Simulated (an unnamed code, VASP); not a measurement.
# BiTeI: VASP beside the unnamed code, part 2 of 3

Aim: how closely do two programs agree when they are given the same cell, functional and k mesh?

VASP 6.6.1 and the unnamed code.

So far: Set-up; the unnamed code: zone-centre phonons, PBE.

In doubt: the program warns that the response may not be converged on this k-mesh, which bears on dielectric and field responses.

**3. VASP: zone-centre phonons, PBE**

Level of this step: PBE; plane waves and PAW (Bi_d, I, Te) (VASP).

The same cell, functional and mesh now go to VASP, with its own data sets and cutoff.

Lines of VASP's logs that name or quote its potential files are left out.

Contents of INCAR:

```
SYSTEM = BiTeI
PREC = Accurate
ENCUT = 450
EDIFF = 1E-08
NELM = 100
ISMEAR = 0
SIGMA = 0.03
LREAL = .FALSE.
ALGO = Normal
GGA = PE
NBANDS = 20
LORBIT = 11
LWAVE = .FALSE.
LCHARG = .FALSE.
KPAR = 2
IBRION = 8
LEPSILON = .TRUE.
ISIF = 2
```

Contents of POSCAR:

```
BiTeI
1.0
    4.4267496560      0.0000000000      0.0000000000
   -2.2133748280      3.8336776583      0.0000000000
    0.0000000000      0.0000000000      7.5797523822
Bi I Te
1 1 1
Direct
    0.0000000000      0.0000000000      0.9230068273
    0.3333333333      0.6666666667      0.1978330590
    0.6666666667      0.3333333333      0.6984601037
```

Contents of KPOINTS:

```
Automatic mesh
0
Gamma
8 8 4
0 0 0
```

Potentials, in the order of the species: Bi_d, I and Te (PBE family, release 64).

Run with:

```bash
$ mpirun -np 2 vasp_std
```

Log:

```text
[banner, memory and clock lines left out]
running    2 mpi-ranks, on    1 nodes
 distrk:  each k-point on    1 cores,    2 groups
 distr:  one band on    1 cores,    1 groups

 POSCAR found type information on POSCAR BiI Te
 POSCAR found :  3 types and       3 ions
 LDA part: xc-table for (Slater+PW92), standard interpolation
 POSCAR, INCAR and KPOINTS ok, starting setup
 FFT: planning ... GRIDC
 FFT: planning ... GRID_SOFT
 FFT: planning ... GRID
 WAVECAR not read
 entering main loop
       N       E                     dE             d eps       ncg     rms          rms(c)
DAV:   1     0.201095562400E+03    0.20110E+03   -0.10756E+04  1400   0.118E+03
DAV:   2     0.752645359774E+01   -0.19357E+03   -0.18750E+03  1636   0.284E+02
DAV:   3    -0.939825312128E+01   -0.16925E+02   -0.16801E+02  1744   0.960E+01
DAV:   4    -0.990098443719E+01   -0.50273E+00   -0.50243E+00  1880   0.189E+01
DAV:   5    -0.991020762143E+01   -0.92232E-02   -0.92228E-02  1856   0.223E+00    0.442E+00
DAV:   6    -0.967141645067E+01    0.23879E+00   -0.87246E-01  1864   0.502E+00    0.325E+00
DAV:   7    -0.967137792943E+01    0.38521E-04   -0.14952E-01  1628   0.178E+00    0.137E+00
DAV:   8    -0.967402031742E+01   -0.26424E-02   -0.13785E-02  1628   0.797E-01    0.466E-01
DAV:   9    -0.967447628827E+01   -0.45597E-03   -0.14262E-03  1632   0.276E-01    0.133E-01
DAV:  10    -0.967456413269E+01   -0.87844E-04   -0.22059E-04  1628   0.776E-02    0.324E-02
DAV:  11    -0.967459426755E+01   -0.30135E-04   -0.37257E-05  1808   0.379E-02    0.182E-02
DAV:  12    -0.967459755225E+01   -0.32847E-05   -0.59545E-06  1828   0.135E-02    0.588E-03
DAV:  13    -0.967459782444E+01   -0.27218E-06   -0.18526E-06  1620   0.850E-03    0.186E-03
DAV:  14    -0.967459793014E+01   -0.10571E-06   -0.17712E-07  1668   0.230E-03    0.119E-03
DAV:  15    -0.967459796847E+01   -0.38325E-07   -0.83274E-08  1636   0.147E-03    0.368E-04
DAV:  16    -0.967459798058E+01   -0.12111E-07   -0.10477E-08  1196   0.586E-04    0.293E-04
DAV:  17    -0.967459799489E+01   -0.14310E-07   -0.22266E-09  1028   0.298E-04    0.921E-05
DAV:  18    -0.967459799745E+01   -0.25630E-08   -0.40191E-10   892   0.159E-04
   1 F= -.96745980E+01 E0= -.96745980E+01  d E =-.145818E-23
 Linear response reoptimize wavefunctions to high precision
DAV:   1    -0.967459799852E+01   -0.10641E-08   -0.11747E-10   996   0.895E-05
DAV:   2    -0.967459799849E+01    0.28194E-10   -0.42029E-11   836   0.504E-05
 Linear response G [H, r] |phi>, progress :
  Direction:   1
       N       E                     dE             d eps       ncg     rms
RMM:   1    -0.771702211057E+02   -0.77170E+02    0.10590E+03  1676   0.232E+02
RMM:   2    -0.115972840693E+03   -0.38803E+02   -0.79746E+01  2486   0.465E+01
RMM:   3    -0.116297899249E+03   -0.32506E+00   -0.78413E+00  2748   0.143E+01
RMM:   4    -0.116327374567E+03   -0.29475E-01   -0.54920E-01  2978   0.529E+00
RMM:   5    -0.116335543546E+03   -0.81690E-02   -0.90049E-02  3002   0.170E+00
RMM:   6    -0.116338096395E+03   -0.25528E-02   -0.16707E-02  3086   0.733E-01
RMM:   7    -0.116338466797E+03   -0.37040E-03   -0.33867E-03  3243   0.333E-01
RMM:   8    -0.116338595303E+03   -0.12851E-03   -0.27197E-04  3335   0.163E-01
RMM:   9    -0.116338594272E+03    0.10314E-05   -0.59570E-04  3396   0.661E-02
RMM:  10    -0.116338605312E+03   -0.11040E-04    0.40943E-04  3409   0.322E-02
RMM:  11    -0.116338612748E+03   -0.74358E-05    0.11969E-04  3317   0.171E-02
RMM:  12    -0.116338611909E+03    0.83929E-06   -0.50217E-05  3067   0.999E-03
RMM:  13    -0.116338612509E+03   -0.59980E-06    0.32088E-05  2831   0.697E-03
RMM:  14    -0.116338613509E+03   -0.10006E-05    0.35346E-05  2708   0.597E-03
RMM:  15    -0.116338613668E+03   -0.15839E-06   -0.83403E-05  2656   0.564E-03
RMM:  16    -0.116338613526E+03    0.14133E-06    0.19191E-04  2641   0.552E-03
RMM:  17    -0.116338614051E+03   -0.52503E-06   -0.11512E-04  2636   0.540E-03
RMM:  18    -0.116338613687E+03    0.36433E-06    0.76274E-05  2602   0.534E-03
 Linear response G [H, r] |phi>, progress :
  Direction:   2
       N       E                     dE             d eps       ncg     rms
RMM:   1    -0.776132159547E+02   -0.77613E+02    0.10472E+03  1672   0.231E+02
RMM:   2    -0.115617198957E+03   -0.38004E+02   -0.76792E+01  2468   0.466E+01
RMM:   3    -0.116105416616E+03   -0.48822E+00   -0.74791E+00  2702   0.142E+01
RMM:   4    -0.116123388432E+03   -0.17972E-01   -0.56198E-01  2948   0.535E+00
RMM:   5    -0.116133995141E+03   -0.10607E-01   -0.92676E-02  2996   0.170E+00
RMM:   6    -0.116135229815E+03   -0.12347E-02   -0.13670E-02  3089   0.708E-01
RMM:   7    -0.116135693574E+03   -0.46376E-03   -0.33454E-03  3207   0.320E-01
RMM:   8    -0.116135787790E+03   -0.94216E-04   -0.24392E-04  3294   0.163E-01
RMM:   9    -0.116135821206E+03   -0.33415E-04    0.24485E-04  3375   0.702E-02
RMM:  10    -0.116135814144E+03    0.70617E-05   -0.59366E-04  3387   0.352E-02
[...]
RMM:  10    -0.169731507638E+01   -0.44455E-03   -0.10061E-05  2465   0.199E-02    0.278E-03
RMM:  11    -0.169723687666E+01    0.78200E-04    0.39904E-06  2899   0.765E-03    0.214E-03
RMM:  12    -0.169723915621E+01   -0.22796E-05   -0.48303E-06  2361   0.353E-03    0.793E-04
RMM:  13    -0.169722730958E+01    0.11847E-04    0.15353E-05  2621   0.175E-03    0.346E-04
[...]
RMM:  10    -0.353873773203E+00   -0.17360E-05   -0.47531E-08  2877   0.906E-04    0.866E-05
RMM:  11    -0.353874404110E+00   -0.63091E-06    0.10466E-07  2767   0.464E-04    0.199E-05
RMM:  12    -0.353874314434E+00    0.89676E-07   -0.17487E-09  3056   0.225E-04    0.120E-05
RMM:  13    -0.353874315239E+00   -0.80569E-09   -0.31700E-08  2901   0.120E-04    0.851E-06
 first order change of Fermi-energy  -0.12140E-01
 force on displaced ion       1 direction 3 :   0.000  -0.000  -8.210
 Born effective charge ion    1 direction 3 :   0.000   0.000   1.184
 Linear response progress:
  Degree of freedom:   3/  6
       N       E                     dE             d eps       ncg     rms          rms(c)
RMM:   1    -0.811079040947E-01   -0.81108E-01    0.63156E-02 12001   0.102E+00
RMM:   2    -0.808472527530E-01    0.26065E-03   -0.20534E-03  8650   0.242E-01    0.441E-02
RMM:   3    -0.810023498265E-01   -0.15510E-03   -0.33201E-04 10535   0.109E-01    0.351E-02
RMM:   4    -0.810601854291E-01   -0.57836E-04   -0.50275E-05 10811   0.340E-02    0.239E-02
RMM:   5    -0.811336395355E-01   -0.73454E-04   -0.72039E-06  9894   0.148E-02    0.954E-03
RMM:   6    -0.811837552814E-01   -0.50116E-04   -0.15076E-06  9898   0.757E-03    0.150E-03
RMM:   7    -0.811867696722E-01   -0.30144E-05   -0.76324E-08 10524   0.237E-03    0.510E-04
RMM:   8    -0.811891274838E-01   -0.23578E-05   -0.90376E-07 10383   0.962E-04    0.237E-04
RMM:   9    -0.811895763277E-01   -0.44884E-06   -0.17624E-07 10677   0.396E-04    0.107E-04
RMM:  10    -0.811894224765E-01    0.15385E-06    0.55450E-07 11118   0.149E-04    0.412E-05
RMM:  11    -0.811892490143E-01    0.17346E-06    0.32450E-07 10348   0.688E-05    0.476E-06
RMM:  12    -0.811892441728E-01    0.48415E-08   -0.35989E-08 11236   0.279E-05    0.493E-06
 first order change of Fermi-energy  -0.20272E-04
 force on displaced ion       2 direction 1 :  -1.350  -0.000   0.000
 Born effective charge ion    2 direction 1 :  -2.675   0.000   0.000
 Linear response progress:
  Degree of freedom:   4/  6
       N       E                     dE             d eps       ncg     rms          rms(c)
RMM:   1    -0.990059604090E-01   -0.99006E-01    0.72168E-02  3127   0.103E+00
RMM:   2    -0.988443616015E-01    0.16160E-03   -0.22085E-03  2495   0.237E-01    0.586E-02
RMM:   3    -0.988007207334E-01    0.43641E-04   -0.42268E-04  2744   0.118E-01    0.581E-02
RMM:   4    -0.988224409093E-01   -0.21720E-04   -0.43694E-05  2714   0.354E-02    0.312E-02
RMM:   5    -0.988383236309E-01   -0.15883E-04   -0.14200E-05  2693   0.196E-02    0.812E-03
RMM:   6    -0.988331904822E-01    0.51331E-05   -0.15333E-06  2571   0.666E-03    0.502E-03
RMM:   7    -0.988244785283E-01    0.87120E-05   -0.39091E-07  2511   0.338E-03    0.814E-04
RMM:   8    -0.988256131819E-01   -0.11347E-05    0.28957E-08  2732   0.109E-03    0.468E-04
RMM:   9    -0.988260366104E-01   -0.42343E-06    0.22484E-07  2469   0.564E-04    0.145E-04
RMM:  10    -0.988262433178E-01   -0.20671E-06   -0.47035E-08  2724   0.224E-04    0.648E-05
RMM:  11    -0.988260945019E-01    0.14882E-06    0.10749E-07  2405   0.133E-04    0.187E-05
RMM:  12    -0.988261011599E-01   -0.66580E-08   -0.91380E-08  2956   0.574E-05    0.159E-05
 first order change of Fermi-energy   0.29528E+00
 force on displaced ion       2 direction 3 :   0.000  -0.000  -3.233
 Born effective charge ion    2 direction 3 :   0.000   0.000  -1.044
 Linear response progress:
  Degree of freedom:   5/  6
       N       E                     dE             d eps       ncg     rms          rms(c)
RMM:   1    -0.475552574603E-01   -0.47555E-01    0.39998E-02 12031   0.877E-01
RMM:   2    -0.469075231661E-01    0.64773E-03   -0.17804E-03  8741   0.224E-01    0.488E-02
RMM:   3    -0.469889829810E-01   -0.81460E-04   -0.23705E-04 10725   0.867E-02    0.450E-02
RMM:   4    -0.470305797689E-01   -0.41597E-04   -0.19466E-05 10826   0.292E-02    0.249E-02
RMM:   5    -0.470992499403E-01   -0.68670E-04   -0.10283E-05 10321   0.207E-02    0.296E-03
RMM:   6    -0.471003578695E-01   -0.11079E-05   -0.84859E-07 10404   0.606E-03    0.141E-03
RMM:   7    -0.470997889268E-01    0.56894E-06    0.10260E-07 10708   0.209E-03    0.593E-04
RMM:   8    -0.470989350572E-01    0.85387E-06   -0.11483E-07 10575   0.690E-04    0.909E-05
RMM:   9    -0.470993120607E-01   -0.37700E-06    0.15356E-08 10886   0.294E-04    0.260E-05
RMM:  10    -0.470993363233E-01   -0.24263E-07    0.32873E-07 11088   0.120E-04    0.154E-05
RMM:  11    -0.470993231934E-01    0.13130E-07   -0.17845E-08 10346   0.492E-05    0.457E-06
RMM:  12    -0.470993270266E-01   -0.38332E-08   -0.13127E-09 11389   0.207E-05    0.106E-06
 first order change of Fermi-energy   0.20011E-05
 force on displaced ion       3 direction 1 :  -3.590  -0.000  -0.000
 Born effective charge ion    3 direction 1 :  -2.690  -0.000  -0.000
 Linear response progress:
  Degree of freedom:   6/  6
       N       E                     dE             d eps       ncg     rms          rms(c)
RMM:   1    -0.606647026372E-01   -0.60665E-01    0.41619E-02  3152   0.905E-01
RMM:   2    -0.596712557954E-01    0.99345E-03   -0.16322E-03  2428   0.192E-01    0.523E-02
RMM:   3    -0.595434960335E-01    0.12776E-03   -0.21225E-04  2718   0.861E-02    0.599E-02
RMM:   4    -0.595146568327E-01    0.28839E-04   -0.18046E-05  2797   0.259E-02    0.411E-02
RMM:   5    -0.594757268441E-01    0.38930E-04   -0.24207E-05  2600   0.241E-02    0.839E-03
RMM:   6    -0.594754364800E-01    0.29036E-06   -0.15846E-06  2547   0.857E-03    0.648E-03
RMM:   7    -0.594728841533E-01    0.25523E-05   -0.82422E-07  2525   0.504E-03    0.210E-03
RMM:   8    -0.594730292268E-01   -0.14507E-06    0.10733E-07  2619   0.185E-03    0.664E-04
RMM:   9    -0.594729453225E-01    0.83904E-07   -0.95477E-08  2379   0.938E-04    0.384E-04
RMM:  10    -0.594730222799E-01   -0.76957E-07   -0.24414E-07  2992   0.353E-04    0.138E-04
RMM:  11    -0.594731355062E-01   -0.11323E-06   -0.12289E-07  2625   0.136E-04    0.390E-05
RMM:  12    -0.594731788789E-01   -0.43373E-07    0.15266E-08  2670   0.546E-05    0.180E-05
RMM:  13    -0.594731897737E-01   -0.10895E-07   -0.17311E-08  2804   0.287E-05    0.794E-06
RMM:  14    -0.594731934605E-01   -0.36868E-08    0.12848E-08  2455   0.166E-05    0.241E-06
 first order change of Fermi-energy  -0.28314E+00
 force on displaced ion       3 direction 3 :  -0.000   0.000  -5.760
 Born effective charge ion    3 direction 3 :   0.000   0.000  -0.138
 Born effective charges drift removed
 Linear response finished
```

(Continued in part 3 of 3.)

[Lines on the potential files, build, host, timing and source positions are cut from VASP's logs without a mark.]

[Logs are printed without paths, hosts, clocks, repeated set-up lines and the standing remarks that a program may print on its own settings, such as how far it seeks lower states.]

[Hosts, paths, dates, database ids (printed as entryN), source tags and the programs' standing remarks are cut or masked in the printed files.]
